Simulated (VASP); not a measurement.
# AlRh (Pm-3m) in VASP: notebook

The runs below take AlRh through single point, with PBEsol.

All numbers are computed with VASP 6.6.1; they aren't measurements. Logs are shortened: lines on timing, memory, paths and dates and some standing lists are left out, and cuts for length are marked.

**1. The crystal as given**

The structure is cubic, space group Pm-3m (No. 221). Conventional cell: a = 2.972 Å, b = 2.972 Å, c = 2.972 Å, α = 90.00°, β = 90.00°, γ = 90.00°. Around Al (site symmetry m-3m) lie 8 Rh at 2.57 Å. Rh (site symmetry m-3m) has 8 Al at 2.57 Å as nearest neighbours.

The cell comes from a database or a generator and needn't be the stable form of this composition.

**2. Single point, PBEsol**

File INCAR:

```
SYSTEM = AlRh
ALGO = Normal ; EDIFF = 1E-6
ENCUT = 520 ; GGA = PS
ISIF = 2 ; ISMEAR = -1
LASPH = .TRUE. ; LCHARG = .FALSE.
LREAL = .FALSE. ; LWAVE = .FALSE.
NBANDS = 16 ; NELM = 60
PREC = Accurate ; SIGMA = 0.08
```

File KPOINTS:

```
k-points
0
G
  12 12 12
  0 0 0
```

File POSCAR:

```
AlRh
1.0
    2.9723754120      0.0000000000      0.0000000000
    0.0000000000      2.9723754120      0.0000000000
    0.0000000000      0.0000000000      2.9723754120
Al Rh
1 1
Direct
    0.0000000000      0.0000000000      0.0000000000
    0.5000000000      0.5000000000      0.5000000000
```

Potentials or basis: VASP PAW PBE potentials, release 64 (Al, Rh_pv).

Command:

```bash
> cat potpaw_PBE.64/Al/POTCAR potpaw_PBE.64/Rh_pv/POTCAR > POTCAR
> mpirun -np 1 vasp_std > vasp.out
```

OUTCAR:

```text
SYSTEM = AlRh
   EDIFF = 1E-6
   ENCUT = 520
   GGA = PS
   ISIF = 2
   ISMEAR = -1
   LASPH = .TRUE.
   LREAL = .FALSE.
   NELM = 60
   PREC = Accurate

 ion  position               nearest neighbor table
   1  0.000  0.000  0.000-   2 2.57   2 2.57   2 2.57   2 2.57   2 2.57   2 2.57   2 2.57   2 2.57

   2  0.500  0.500  0.500-   1 2.57   1 2.57   1 2.57   1 2.57   1 2.57   1 2.57   1 2.57   1 2.57

  LATTYP: Found a simple cubic cell.
 ALAT       =     2.9723754120

  Lattice vectors:

 A1 = (   2.9723754120,   0.0000000000,   0.0000000000)
 A2 = (   0.0000000000,   2.9723754120,   0.0000000000)
 A3 = (   0.0000000000,   0.0000000000,   2.9723754120)

Analysis of symmetry for initial positions (statically):
=====================================================================
 Subroutine PRICEL returns:
 Original cell was already a primitive cell.

 Routine SETGRP: Setting up the symmetry group for a
 simple cubic supercell.

 Subroutine GETGRP returns: Found 48 space group operations
[... 9 lines left out ...]

 Routine SETGRP: Setting up the symmetry group for a
 simple cubic supercell.

 Subroutine GETGRP returns: Found 48 space group operations
[... 11 lines left out ...]
                                     Primitive cell

  volume of cell :      26.2610

  direct lattice vectors                    reciprocal lattice vectors
     2.972375412  0.000000000  0.000000000     0.336431258  0.000000000  0.000000000
     0.000000000  2.972375412  0.000000000     0.000000000  0.336431258  0.000000000
     0.000000000  0.000000000  2.972375412     0.000000000  0.000000000  0.336431258

  length of vectors
     2.972375412  2.972375412  2.972375412     0.336431258  0.336431258  0.336431258

  position of ions in fractional coordinates (direct lattice)
     0.000000000  0.000000000  0.000000000
     0.500000000  0.500000000  0.500000000

  ion indices of the primitive-cell ions
   primitive index   ion index
                 1           1
                 2           2

----------------------------------------------------------------------------------------

 KPOINTS: k-points

Automatic generation of k-mesh.
 Grid dimensions read from file:
 generate k-points for:   12   12   12

 Generating k-lattice:

  Cartesian coordinates                     Fractional coordinates (reciprocal lattice)
     0.028035938  0.000000000  0.000000000     0.083333333  0.000000000  0.000000000
     0.000000000  0.028035938  0.000000000     0.000000000  0.083333333  0.000000000
     0.000000000  0.000000000  0.028035938     0.000000000  0.000000000  0.083333333

  Length of vectors
     0.028035938  0.028035938  0.028035938

  Shift w.r.t. Gamma in fractional coordinates (k-lattice)
     0.000000000  0.000000000  0.000000000

 Subroutine IBZKPT returns following result:
 ===========================================

 Found     84 irreducible k-points:

 Following reciprocal coordinates:
            Coordinates               Weight
  0.000000  0.000000  0.000000      1.000000
  0.083333  0.000000  0.000000      6.000000
  0.166667  0.000000  0.000000      6.000000
  0.250000  0.000000  0.000000      6.000000
  0.333333  0.000000  0.000000      6.000000
  0.416667  0.000000  0.000000      6.000000
[... 16 lines left out ...]
  0.333333  0.333333  0.000000     12.000000
  0.416667  0.333333  0.000000     24.000000
 [... further k-points ...]
   k-points           NKPTS =     84   k-points in BZ     NKDIM =     84   number of bands    NBANDS=     16
   number of dos      NEDOS =    301   number of ions     NIONS =      2
   total plane-waves  NPLWV =  13824
   dimension x,y,z NGX =    24 NGY =   24 NGZ =   24
   dimension x,y,z NGXF=    48 NGYF=   48 NGZF=   48
   ions per type =               1   1
   NGX,Y,Z   is equivalent  to a cutoff of  13.42, 13.42, 13.42 a.u.
   NGXF,Y,Z  is equivalent  to a cutoff of  26.85, 26.85, 26.85 a.u.
 SYSTEM =  AlRh
   PREC   = accura    normal or accurate (medium, high low for compatibility)
   ISTART =      0    job   : 0-new  1-cont  2-samecut
   ICHARG =      2    charge: 1-file 2-atom 10-const
   ISPIN  =      1    spin polarized calculation?
   LNONCOLLINEAR =      F non collinear calculations
   LSORBIT =      F    spin-orbit coupling
   LASPH  =      T    aspherical Exc in radial PAW
   ENCUT  =  520.0 eV  38.22 Ry    6.18 a.u.   5.53  5.53  5.53*2*pi/ulx,y,z
   NELM   =     60;   NELMIN=  2; NELMDL= -5     # of ELM steps
   EDIFF  = 0.1E-05   stopping-criterion for ELM
   LREAL  =      F    real-space projection
   EDIFFG = 0.1E-04   stopping-criterion for IOM
   NSW    =      0    number of steps for IOM
   IBRION =     -1    ionic relax: 0-MD 1-quasi-New 2-CG
   NFREE  =      0    steps in history (QN), initial steepest desc. (CG)
   ISIF   =      2    stress and relaxation
   ISYM   =      2    0-nonsym 1-usesym 2-fastsym
   POTIM  = 0.5000    time-step for ionic-motion
   TEBEG  =    0.0;   TEEND  =   0.0 temperature during run
   PSTRESS=    0.0 pullay stress
   NELECT =      18.0000    total number of electrons
   NUPDOWN=      -1.0000    fix difference up-down
   EMIN   =  10.00;   EMAX   =-10.00  energy-range for DOS
   EFERMI =   0.00;   METHOD = LEGACY
   ISMEAR =    -1;   SIGMA  =   0.08  broadening in eV -4-tet -1-fermi 0-gaus
   EFERMI_NEDOS =   21; number of points for ismear=-14 and -15
   IALGO  =     38    algorithm
   IMIX   =      4    mixing-type and parameters
     AMIX     =   0.40;   BMIX     =  1.00
     AMIX_MAG =   1.60;   BMIX_MAG =  1.00
  volume/ion in A,a.u.               =      13.13        88.61
  Fermi-wavevector in a.u.,A,eV,Ry     =   1.443429  2.727685 28.347554  2.083486
  Thomas-Fermi vector in A             =   2.561837
   LORBIT       =      0    0 simple, 1 ext, 2 COOP (PROOUT), +10 PAW based schemes
   GGA     = PS    functional components
   LHFCALC =     F    Hartree Fock is set to
   AEXX    =    0.0000 exact exchange contribution
   IVDW    =     0    specifies the selected vdW correction
   LEPSILON=     F    determine dielectric tensor
   LRPA    =     F    only Hartree local field effects (RPA)
 non-spin polarized calculation
  energy-cutoff  :      520.00
  volume of cell :       26.26
 maximum number of plane-waves:       739
 NGX is ok and might be reduce to    24
   NGX = 11   NGY = 11   NGZ = 11

 number of electron      17.9999997 magnetization

 Free energy of the ion-electron system (eV)
  ---------------------------------------------------
  ext. energy  EPLUGINS =         0.00000000
  ---------------------------------------------------
  free energy    TOTEN  =       -14.41541188 eV

  energy without entropy =      -14.40316097  energy(sigma->0) =      -14.40928643

 E-fermi :  11.6496     XC(G=0): -12.7924

 val. band max:       11.6127362064   @ k =   0.5000   0.3333   0.0000
 cond. band min:      11.6551831755   @ k =   0.5000   0.4167   0.1667
 fundamental gap:      0.0424469691
 Fermi energy:        11.6495741874

 k-point     1 :       0.0000    0.0000    0.0000
  band No.  band energies     occupation
      1     -35.0618      2.00000
      2     -35.0618      2.00000
      3     -35.0618      2.00000
      4       0.7298      2.00000
      5       6.6079      2.00000
      6       6.6079      2.00000
[... 8 lines left out ...]
     15      25.5606      0.00000
     16      30.9318      0.00000

 k-point     2 :       0.0833    0.0000    0.0000
  band No.  band energies     occupation
      1     -35.0721      2.00000
      2     -35.0609      2.00000
      3     -35.0609      2.00000
      4       0.8623      2.00000
      5       6.6497      2.00000
      6       6.6539      2.00000
[... 8 lines left out ...]
     15      25.9934      0.00000
     16      30.1683      0.00000

 k-point     3 :       0.1667    0.0000    0.0000
  band No.  band energies     occupation
      1     -35.1002      2.00000
      2     -35.0586      2.00000
      3     -35.0586      2.00000
      4       1.2523      2.00000
      5       6.7483      2.00000
      6       6.7672      2.00000
[... 8 lines left out ...]
     15      27.3550      0.00000
     16      28.6912      0.00000

 k-point     4 :       0.2500    0.0000    0.0000
  band No.  band energies     occupation
      1     -35.1384      2.00000
      2     -35.0554      2.00000
      3     -35.0554      2.00000
      4       1.8778      2.00000
      5       6.7504      2.00000
      6       6.9361      2.00000
[... 8 lines left out ...]
     15      27.0684      0.00000
     16      27.0684      0.00000

 k-point     5 :       0.3333    0.0000    0.0000
  band No.  band energies     occupation
      1     -35.1764      2.00000
      2     -35.0523      2.00000
      3     -35.0523      2.00000
      4       2.7022      2.00000
      5       6.4480      2.00000
      6       7.1159      2.00000
[... 8 lines left out ...]
     15      25.4784      0.00000
     16      25.4784      0.00000

 k-point     6 :       0.4167    0.0000    0.0000
  band No.  band energies     occupation
      1     -35.2041      2.00000
      2     -35.0499      2.00000
      3     -35.0499      2.00000
      4       3.6689      2.00000
      5       5.7445      2.00000
      6       7.2556      2.00000
[... 8 lines left out ...]
     15      24.0189      0.00000
     16      24.0252      0.00000
[... 267 lines left out ...]
 k-point    21 :       0.4167    0.2500    0.0000
  band No.  band energies     occupation
      1     -35.1952      2.00000
      2     -35.1239      2.00000
      3     -35.0434      2.00000
      4       4.2712      2.00000
      5       6.0194      2.00000
      6       7.8348      2.00000
[... 8 lines left out ...]
     15      24.5080      0.00000
     16      27.4627      0.00000

 k-point    22 :       0.5000    0.2500    0.0000
  band No.  band energies     occupation
      1     -35.2051      2.00000
      2     -35.1229      2.00000
      3     -35.0426      2.00000
      4       4.7005      2.00000
      5       5.6742      2.00000
      6       7.8962      2.00000
[... 8 lines left out ...]
     15      24.0774      0.00000
     16      27.4830      0.00000

 k-point    23 :       0.3333    0.3333    0.0000
  band No.  band energies     occupation
      1     -35.1649      2.00000
      2     -35.1626      2.00000
      3     -35.0426      2.00000
      4       4.0424      2.00000
      5       6.4163      2.00000
      6       8.0578      2.00000
[... 8 lines left out ...]
     15      25.4227      0.00000
     16      26.7821      0.00000

 k-point    24 :       0.4167    0.3333    0.0000
  band No.  band energies     occupation
      1     -35.1907      2.00000
      2     -35.1606      2.00000
      3     -35.0402      2.00000
      4       4.4160      2.00000
      5       6.3596      2.00000
      6       8.2685      2.00000
[... 8 lines left out ...]
     15      25.5897      0.00000
     16      26.4261      0.00000

 [... further k-points ...]

------------------------ aborting loop because EDIFF is reached ----------------------------------------

  FORCE on cell =-STRESS in cart. coord.  units (eV):
  Direction    XX          YY          ZZ          XY          YZ          ZX
  --------------------------------------------------------------------------------------
  -------------------------------------------------------------------------------------
  Total        0.0146818      0.0146818      0.0146818      0.0000000      0.0000000     -0.0000000
  in kB        0.8957326      0.8957326      0.8957326      0.0000000      0.0000000     -0.0000000
  external PRESSURE =       0.8957326 kB  Pullay stress =       0.0000000 kB

 VOLUME and BASIS-vectors are now :
 -----------------------------------------------------------------------------
  energy-cutoff  :      520.00
  volume of cell :       26.26
      direct lattice vectors                 reciprocal lattice vectors
     2.972375412  0.000000000  0.000000000     0.336431258  0.000000000  0.000000000
     0.000000000  2.972375412  0.000000000     0.000000000  0.336431258  0.000000000
     0.000000000  0.000000000  2.972375412     0.000000000  0.000000000  0.336431258

 POSITION                                       TOTAL-FORCE (eV/Angst)
 -----------------------------------------------------------------------------------
      0.00000      0.00000      0.00000         0.000000      0.000000      0.000000
      1.48619      1.48619      1.48619         0.000000      0.000000      0.000000
 -----------------------------------------------------------------------------------
    total drift:                                0.000000     -0.000000     -0.000000

  FREE ENERGIE OF THE ION-ELECTRON SYSTEM (eV)
  ---------------------------------------------------
  free  energy   TOTEN  =       -14.4154118795 eV

  energy  without entropy=      -14.4031609746  energy(sigma->0) =      -14.40928643
```

Wall time 44 s (1 thread of Intel Xeon 8259CL, shared host); peak memory 0.13 GiB.

What came out:

| Property | Result |
| --- | --- |
| Free energy | -14.4154 eV |
| Pressure | 0.1 GPa |
| Band gap on the k mesh | none (metal or under the smearing width) |

Caveat: the PAW data sets were made with another functional, which shifts forces and pressure a little.

**3. Single point, PBEsol**

File INCAR:

```
SYSTEM = AlRh
ALGO = Normal ; EDIFF = 1E-6
ENCUT = 520 ; GGA = PS
ISIF = 2 ; ISMEAR = -4
LASPH = .TRUE. ; LCHARG = .FALSE.
LREAL = .FALSE. ; LWAVE = .FALSE.
NBANDS = 16 ; NELM = 80
PREC = Accurate ; SIGMA = 0.1
```

KPOINTS is that of step 2.

POSCAR is that of step 2.

Potentials or basis: VASP PAW PBE potentials, release 64 (Al, Rh_pv).

Command:

```bash
> cat potpaw_PBE.64/Al/POTCAR potpaw_PBE.64/Rh_pv/POTCAR > POTCAR
> mpirun -np 1 vasp_std > vasp.out
```

OUTCAR:

```text
SYSTEM = AlRh
   EDIFF = 1E-6
   ENCUT = 520
   GGA = PS
   ISIF = 2
   ISMEAR = -4
   LASPH = .TRUE.
   LREAL = .FALSE.
   NELM = 80
   PREC = Accurate

 ion  position               nearest neighbor table
   1  0.000  0.000  0.000-   2 2.57   2 2.57   2 2.57   2 2.57   2 2.57   2 2.57   2 2.57   2 2.57

   2  0.500  0.500  0.500-   1 2.57   1 2.57   1 2.57   1 2.57   1 2.57   1 2.57   1 2.57   1 2.57

  LATTYP: Found a simple cubic cell.
 ALAT       =     2.9723754120

  Lattice vectors:

 A1 = (   2.9723754120,   0.0000000000,   0.0000000000)
 A2 = (   0.0000000000,   2.9723754120,   0.0000000000)
 A3 = (   0.0000000000,   0.0000000000,   2.9723754120)

Analysis of symmetry for initial positions (statically):
=====================================================================
 Subroutine PRICEL returns:
 Original cell was already a primitive cell.

 Routine SETGRP: Setting up the symmetry group for a
 simple cubic supercell.

 Subroutine GETGRP returns: Found 48 space group operations
[... 9 lines left out ...]

 Routine SETGRP: Setting up the symmetry group for a
 simple cubic supercell.

[... 154 lines left out ...]
  energy without entropy =      -14.38339680  energy(sigma->0) =      -14.38339680

 E-fermi :  11.6979     XC(G=0): -12.7934

 val. band max:       11.8546090864   @ k =   0.5000   0.4167   0.2500
 cond. band min:      11.5995457065   @ k =   0.5000   0.3333   0.0000
 fundamental gap:     -0.2550633799
 Fermi energy:        11.6979134251

 k-point     1 :       0.0000    0.0000    0.0000
  band No.  band energies     occupation
      1     -35.0800      2.00000
      2     -35.0800      2.00000
      3     -35.0800      2.00000
      4       0.7306      2.00000
      5       6.5972      2.00000
      6       6.5972      2.00000
[... 433 lines left out ...]
      3     -35.0584      2.00000
      4       4.4144      2.00000
      5       6.3538      2.00000
      6       8.2610      2.00000
[... 8 lines left out ...]
     15      25.5889      0.00000
     16      26.4241      0.00000

 [... further k-points ...]

------------------------ aborting loop because EDIFF is reached ----------------------------------------

  FORCE on cell =-STRESS in cart. coord.  units (eV):
  Direction    XX          YY          ZZ          XY          YZ          ZX
  --------------------------------------------------------------------------------------
  -------------------------------------------------------------------------------------
  Total        0.0133054      0.0133054      0.0133054      0.0000000      0.0000000      0.0000000
  in kB        0.8117574      0.8117574      0.8117574      0.0000000      0.0000000      0.0000000
  external PRESSURE =       0.8117574 kB  Pullay stress =       0.0000000 kB

 VOLUME and BASIS-vectors are now :
 -----------------------------------------------------------------------------
  energy-cutoff  :      520.00
  volume of cell :       26.26
      direct lattice vectors                 reciprocal lattice vectors
     2.972375412  0.000000000  0.000000000     0.336431258  0.000000000  0.000000000
     0.000000000  2.972375412  0.000000000     0.000000000  0.336431258  0.000000000
     0.000000000  0.000000000  2.972375412     0.000000000  0.000000000  0.336431258

 POSITION                                       TOTAL-FORCE (eV/Angst)
 -----------------------------------------------------------------------------------
      0.00000      0.00000      0.00000         0.000000      0.000000      0.000000
      1.48619      1.48619      1.48619         0.000000      0.000000      0.000000
 -----------------------------------------------------------------------------------
    total drift:                                0.000000     -0.000000     -0.000000

  FREE ENERGIE OF THE ION-ELECTRON SYSTEM (eV)
  ---------------------------------------------------
  free  energy   TOTEN  =       -14.3833967986 eV

  energy  without entropy=      -14.3833967986  energy(sigma->0) =      -14.38339680
```

OSZICAR:

```text
N       E                     dE             d eps       ncg     rms          rms(c)
DAV:   1     0.132875745644E+03    0.13288E+03   -0.10386E+04  2720   0.112E+03
DAV:   2    -0.128215917912E+02   -0.14570E+03   -0.14033E+03  3168   0.321E+02
DAV:   3    -0.150294834737E+02   -0.22079E+01   -0.22050E+01  3208   0.422E+01
DAV:   4    -0.150458644060E+02   -0.16381E-01   -0.16380E-01  3352   0.383E+00
DAV:   5    -0.150461507624E+02   -0.28636E-03   -0.28636E-03  3296   0.498E-01    0.112E+01
DAV:   6    -0.145217469836E+02    0.52440E+00   -0.25464E+00  2800   0.185E+01    0.255E+00
DAV:   7    -0.144050374021E+02    0.11671E+00   -0.27528E-01  2864   0.645E+00    0.211E+00
DAV:   8    -0.143838012570E+02    0.21236E-01   -0.19590E-02  3208   0.107E+00    0.255E-01
DAV:   9    -0.143834204340E+02    0.38082E-03   -0.43316E-04  3512   0.147E-01    0.133E-01
DAV:  10    -0.143833987622E+02    0.21672E-04   -0.33643E-05  3160   0.668E-02    0.690E-03
DAV:  11    -0.143833973461E+02    0.14161E-05   -0.18133E-06  2504   0.163E-02    0.435E-03
DAV:  12    -0.143833967986E+02    0.54753E-06   -0.10851E-07  1624   0.376E-03
   1 F= -.14383397E+02 E0= -.14383397E+02  d E =0.000000E+00
```

stdout:

```text
POSCAR found type information on POSCAR AlRh
 POSCAR found :  2 types and       2 ions
 scaLAPACK will be used
 -----------------------------------------------------------------------------
[... 23 lines left out ...]
|     Tetrahedron method does not include variations of the Fermi             |
|     occupations, so forces and stress will be inaccurate. We suggest        |
|     using a different smearing scheme ISMEAR = 1 or 2 for metals in         |
|     relaxations.                                                            |
|                                                                             |
 -----------------------------------------------------------------------------
```

Wall time 45 s (1 thread of Intel Xeon 8259CL, shared host); peak memory 0.14 GiB.

Results:

```
Free energy            : -14.3834 eV
Pressure               : 0.1 GPa
Band gap on the k mesh : none (metal or under the smearing width)
```

Caveat: the PAW data sets were made with another functional, which shifts forces and pressure a little.

(Part 1 of 2 ends here.)
